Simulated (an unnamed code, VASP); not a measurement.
# Be (Beryllium): VASP beside the unnamed code, part 2 of 2

Aim: how closely do two programs agree when they are given the same cell, functional and k mesh? The cell is taken from a series of runs on this material, whose earlier steps may have relaxed, scaled, displaced or heated it; both programs get it as it stands.

VASP 6.6.1 and the unnamed code.

So far: The structure; the unnamed code: relaxation of cell and atoms, PBEsol; VASP: relaxation of cell and atoms, PBEsol; Side by side.

### Step 5. VASP: zone-centre phonons, PBEsol, pair 2

Level of this step: PBEsol; plane waves and PAW (Be) (VASP).

Second derivatives magnify differences that forces hide, and they need a tight electronic threshold.

INCAR reads:

```
SYSTEM = Be
PREC = Accurate
ENCUT = 600
EDIFF = 1E-08
NELM = 120
ISMEAR = 1
SIGMA = 0.2
LREAL = .FALSE.
ALGO = Normal
GGA = PS
NBANDS = 8
LORBIT = 11
LWAVE = .FALSE.
LCHARG = .FALSE.
ISIF = 2
IBRION = 8
LASPH = .TRUE.
GGA_COMPAT = .FALSE.
KPAR = 2
```

POSCAR reads:

```
Be
1.0
    2.2570630982      0.0000000000      0.0000000000
   -1.1285315491      1.9546739810      0.0000000000
    0.0000000000      0.0000000000      3.5530460613
Be
2
Direct
    0.3333333334      0.6666666668      0.2500000000
    0.6666666668      0.3333333334      0.7500000000
```

KPOINTS reads:

```
Automatic mesh
0
Gamma
24 24 12
0 0 0
```

Potentials, in the order of the species: Be (PBE family, release 64).

Run with:

```console
$ mpirun -np 2 vasp_std
```

Numbers of over 12 decimals in the logs are rounded to 6 here.

Output:

```text
[banner, memory and clock lines left out]
running    2 mpi-ranks, on    1 nodes
[...]
[... a notice as in an earlier step ...]

 LDA part: xc-table for (Slater+PW92), standard interpolation
 POSCAR, INCAR and KPOINTS ok, starting setup
[...]
entering main loop
       N       E                     dE             d eps       ncg     rms          rms(c)
DAV:   1    -0.319775301278E+01   -0.31978E+01   -0.20229E+03  6856   0.466E+02
DAV:   2    -0.800904725686E+01   -0.48113E+01   -0.46870E+01 10992   0.562E+01
DAV:   3    -0.802766733739E+01   -0.18620E-01   -0.18583E-01  7488   0.304E+00
DAV:   4    -0.802768163033E+01   -0.14293E-04   -0.14293E-04 10288   0.868E-02
[...]
DAV:   8    -0.799444369346E+01    0.21344E-05   -0.12234E-05  7712   0.281E-02    0.619E-03
DAV:   9    -0.799444436826E+01   -0.67480E-06   -0.45447E-07  8736   0.493E-03    0.467E-04
DAV:  10    -0.799444435886E+01    0.93970E-08   -0.35941E-10  7504   0.144E-04
   1 F= -.79944444E+01 E0= -.79942819E+01  d E =-.487242E-03
[...]
RMM:   7    -0.666356573344E-02    0.70912E-08    0.20011E-10 48570   0.298E-06    0.183E-06
 first order change of Fermi-energy   0.19149E-05
 force on displaced ion       1 direction 1 :  -3.600   0.000   0.000
 Linear response progress:
  Degree of freedom:   2/  2
       N       E                     dE             d eps       ncg     rms          rms(c)
RMM:   1    -0.170439564982E-01   -0.17044E-01    0.27079E-02 25170   0.658E-01
RMM:   2    -0.149874942280E-01    0.20565E-02    0.28656E-03 16192   0.911E-02    0.105E-01
RMM:   3    -0.146009177929E-01    0.38658E-03    0.11670E-03 15976   0.906E-02    0.393E-02
RMM:   4    -0.148412550397E-01   -0.24034E-03    0.19886E-04 16408   0.515E-02    0.410E-03
RMM:   5    -0.148761148817E-01   -0.34860E-04   -0.35345E-05 17040   0.379E-03    0.575E-04
RMM:   6    -0.148740659516E-01    0.20489E-05   -0.68142E-06 16887   0.371E-04    0.723E-05
RMM:   7    -0.148732660805E-01    0.79987E-06   -0.13833E-06 17362   0.406E-05    0.173E-05
RMM:   8    -0.148731836276E-01    0.82453E-07   -0.40419E-08 16553   0.144E-05    0.696E-07
RMM:   9    -0.148731809533E-01    0.26743E-08   -0.93987E-09 16191   0.180E-06    0.240E-07
 first order change of Fermi-energy   0.50133E-05
 force on displaced ion       1 direction 3 :  -0.000  -0.000  -8.318
 Linear response finished
```

Parts of OUTCAR (step 5):

```text
  Total        0.0347491      0.0347491      0.0422627      0.0000000      0.0000000     -0.0000000
  in kB        3.5516922      3.5516922      4.3196572      0.0000000      0.0000000     -0.0000000
  external PRESSURE =       3.8076805 kB  Pullay stress =       0.0000000 kB

 POSITION                                       TOTAL-FORCE (eV/Angst)
 -----------------------------------------------------------------------------------
      0.00000      1.30312      0.88826        -0.000000      0.000000      0.000000
      1.12853      0.65156      2.66478         0.000000      0.000000      0.000000
 -----------------------------------------------------------------------------------
    total drift:                                0.000000      0.000000     -0.000000

[... 1 part as in an earlier step ...]

[... 1 further part left out ...]
```

### Step 6. The unnamed code: zone-centre phonons, PBEsol, pair 2

The same cell, functional, mesh and smearing now go to the unnamed code.

The cell is taken from a series of runs on this material, whose earlier steps may have relaxed, scaled, displaced or heated it; both programs get it as it stands.

input.yaml reads:

```yaml
crystal:
  lattice:
    - [2.2570630982, 0.0, 0.0]
    - [-1.1285315491, 1.954673981, 0.0]
    - [0.0, 0.0, 3.5530460613]
  atoms:
    - { symbol: Be, position: [0.3333333333, 0.6666666667, 0.25] }
    - { symbol: Be, position: [0.6666666667, 0.3333333333, 0.75] }
kpoints:
  mp_grid: { grid: [24, 24, 12] }
hamiltonian:
  xc: pbesol
scf:
  occupations: { method: methfessel_paxton, width: 0.2 }
output:
  eigenvalues: true
phonons:
  method: dfpt
  qmesh: [2, 2, 2]
  temperatures: { t_max: 1000, t_step: 50 }
  qpath:
    path:
      - [[0.0, 0.0, 0.0], [0.5, 0.0, 0.0], [0.33333333, 0.33333333, 0.0], [0.0, 0.0, 0.0], [0.0, 0.0, 0.5], [0.5, 0.0, 0.5], [0.33333333, 0.33333333, 0.5], [0.0, 0.0, 0.5]]
      - [[0.5, 0.0, 0.5], [0.5, 0.0, 0.0]]
      - [[0.33333333, 0.33333333, 0.5], [0.33333333, 0.33333333, 0.0]]
    npoints: 10
basis:
  ecutwfc: 360
```

Run with:

```console
$ dft run input.yaml --threads 4 --pin off --max-ram 7168MiB --backend cpu --events-out ev --progress --plain --runs-dir out
```

Output:

```text
Warning: basis.ecutwfc = 360 eV is below the records' recommended 420 eV, and the density's cutoff is lower with it unless basis.ecutrho_ratio is high enough to keep the records' density cutoff: compare with a run at a higher cutoff
[...]
Crystal: 2 atoms, lattice volume = 15.675 Å³
Basis set: ecut = 360 eV, 251 PW (Γ), exchange–correlation on 30×30×48 points (8 copies of the dense FFT grid, shifted against one another)
[...]
largest difference from the sums on the solved wave vectors: F 3.63e-2 eV, S 6.86e-5 and C_V 3.23e-5 eV/K
  zero-point energy: 0.189777 eV/cell   skipped modes (ω ≤ 0): 3   left out of the sums: 2.71e-5 of the cell's modes: C_V's classical limit lies that fraction below 3 k_B per atom; for a crystal, a wire or a layer, F and S can be off by more, and a phonons.interpolated_qmesh denser along its periods is the remedy for the sampling
[key lines of the parts left out:]
SCF converged after 6 iterations
Free energy (F): -180.696963 eV
Fermi energy:    8.150628 eV
```

Wall time 14 s (4 threads of Arm Neoverse V1, shared host); peak memory 0.5 GiB.

### Step 7. Comparison

What differs besides the data sets and the points named for the pairs above, as far as they apply: VASP's run holds the zone centre alone; the cutoff is 360 eV in the unnamed code and 600 eV in VASP; the unnamed code's log warns that its cutoff lies below the recommended one. Total energies have different zeros and are not compared.

Both answers:

```tsv
quantity	unnamed code	VASP	difference
optical mode 1 to 2 (cm⁻¹)	466.0	466.1	-0.03 %
optical mode 3 (cm⁻¹)	702.1	708.5	-0.89 %
```

Modes are paired by rising frequency, not by their patterns, so a pair may set unlike modes beside each other; they are those without the splitting of longitudinal modes.

### Step 8. VASP: zone-centre phonons, PBEsol, pair 3

Second derivatives magnify differences that forces hide, and they need a tight electronic threshold.

INCAR is that of step 5.

POSCAR is that of step 5.

KPOINTS is that of step 5.

Run with:

```console
$ mpirun -np 2 vasp_std
```

Output:

```text
[... set-up lines as in an earlier step ...]
 entering main loop
       N       E                     dE             d eps       ncg     rms          rms(c)
[... 10 cycles as in an earlier step ...]
   1 F= -.79944444E+01 E0= -.79942819E+01  d E =-.487242E-03
 Linear response reoptimize wavefunctions to high precision
[... 2 cycles as in an earlier step ...]
 Linear response DOF=           2
 Linear response progress:
  Degree of freedom:   1/  2
       N       E                     dE             d eps       ncg     rms          rms(c)
[... 7 cycles as in an earlier step ...]
 first order change of Fermi-energy   0.19149E-05
 force on displaced ion       1 direction 1 :  -3.600   0.000   0.000
 Linear response progress:
  Degree of freedom:   2/  2
       N       E                     dE             d eps       ncg     rms          rms(c)
[... 9 cycles as in an earlier step ...]
 first order change of Fermi-energy   0.50133E-05
 force on displaced ion       1 direction 3 :  -0.000  -0.000  -8.318
 Linear response finished
```

Hardware: 2 MPI ranks of Intel Xeon Platinum 8488C (Sapphire Rapids), shared host.

OUTCAR, selected parts (step 8):

```text
[... 4 parts as in an earlier step ...]
```

### Step 9. The unnamed code: zone-centre phonons, PBEsol, pair 3

The same cell, functional, mesh and smearing now go to the unnamed code, which takes its cutoff from its data sets.

The cell is taken from a series of runs on this material, whose earlier steps may have relaxed, scaled, displaced or heated it; both programs get it as it stands.

input.yaml, the sections that differ from step 6:

```yaml
phonons:
  method: dfpt
# crystal, kpoints, hamiltonian, scf, output: as in step 6
# basis: removed
```

Run with:

```console
$ dft run input.yaml --threads 4 --pin off --max-ram 7168MiB --backend cpu --events-out ev --progress --plain --runs-dir out
```

Output:

```text
zone centre: on kpoints.mp_grid the ground state, and the responses unless they are solved on pairs of k-points, stand on 1099 of the mesh's 6912 k-points, reduced under 4 symmetry operations, with k and −k counted as one. Each operation leaves every solved displacement unchanged or reverses it
[...]
Crystal: 2 atoms, lattice volume = 15.675 Å³
[...]
k mesh reduced under 4 symmetry operations, with k and −k counted as one. Each operation leaves every solved displacement unchanged or reverses it
  ASR residual: 1.876e-4 → 0.000e0 eV/Å²; symmetrization residual: 5.329e-15 eV/Å²
  ASR residual per site (eV/Å²): 1.88e-4 1.88e-4
  Γ frequencies (cm⁻¹): 0.00 0.00 0.00 465.88 465.88 701.76
  non-analytic LO–TO correction: not included (Born effective charges unavailable; polar crystals: no LO–TO splitting at Γ)
[key lines of the parts left out:]
SCF converged after 6 iterations
Free energy (F): -180.698486 eV
Fermi energy:    8.150340 eV
```

Wall time 5.8 s (4 threads of Arm Neoverse V1, shared host); peak memory 0.59 GiB.

### Step 10. Side by side

The two programs side by side:

```tsv
quantity	unnamed code	VASP	difference
optical mode 1 to 2 (cm⁻¹)	465.9	466.1	-0.05 %
optical mode 3 (cm⁻¹)	701.8	708.5	-0.95 %
```

Modes are paired by rising frequency, not by their patterns, so a pair may set unlike modes beside each other; they are those without the splitting of longitudinal modes.

### Step 11. Outcome

| Item | Value |
| --- | --- |
| difference in volume (relaxation of cell and atoms, PBEsol) | -0.32 % |
| r.m.s. difference of the optical zone-centre modes, each program's sorted by frequency (zone-centre phonons, PBEsol, pair 2) | 3.7 cm⁻¹ |
| difference in optical mode 3 (zone-centre phonons, PBEsol, pair 2) | -0.9 % |
| r.m.s. difference of the optical zone-centre modes, each program's sorted by frequency (zone-centre phonons, PBEsol, pair 3) | 3.9 cm⁻¹ |
| difference in optical mode 3 (zone-centre phonons, PBEsol, pair 3) | -0.9 % |

What this shows: The difference in volume is -0.32 % (relaxation of cell and atoms, PBEsol), within the 1.2 % picked in this series as the mark of a large difference, as far as the stopping tolerances let one tell. Among the rows given in per cent, the largest difference of the zone-centre phonons, PBEsol, pair 2 pair is in optical mode 3, -0.9 %. Among the rows given in per cent, the largest difference of the zone-centre phonons, PBEsol, pair 3 pair is in optical mode 3, -0.9 %. Pairs 2 and 3 hold one cell, so they aren't independent. How closely two codes agree says nothing of how well the functional describes the real material.

[Lines on the potential files, build, host, timing and source positions are cut from VASP's logs without a mark.]

[Logs are printed without paths, hosts, clocks, repeated set-up lines and the standing remarks that a program may print on its own settings, such as how far it seeks lower states.]

[Hosts, paths, dates, database ids (printed as entryN), source tags and the programs' standing remarks are cut or masked in the printed files.]

[VASP runs that did not converge can be left out without a line of their own.]
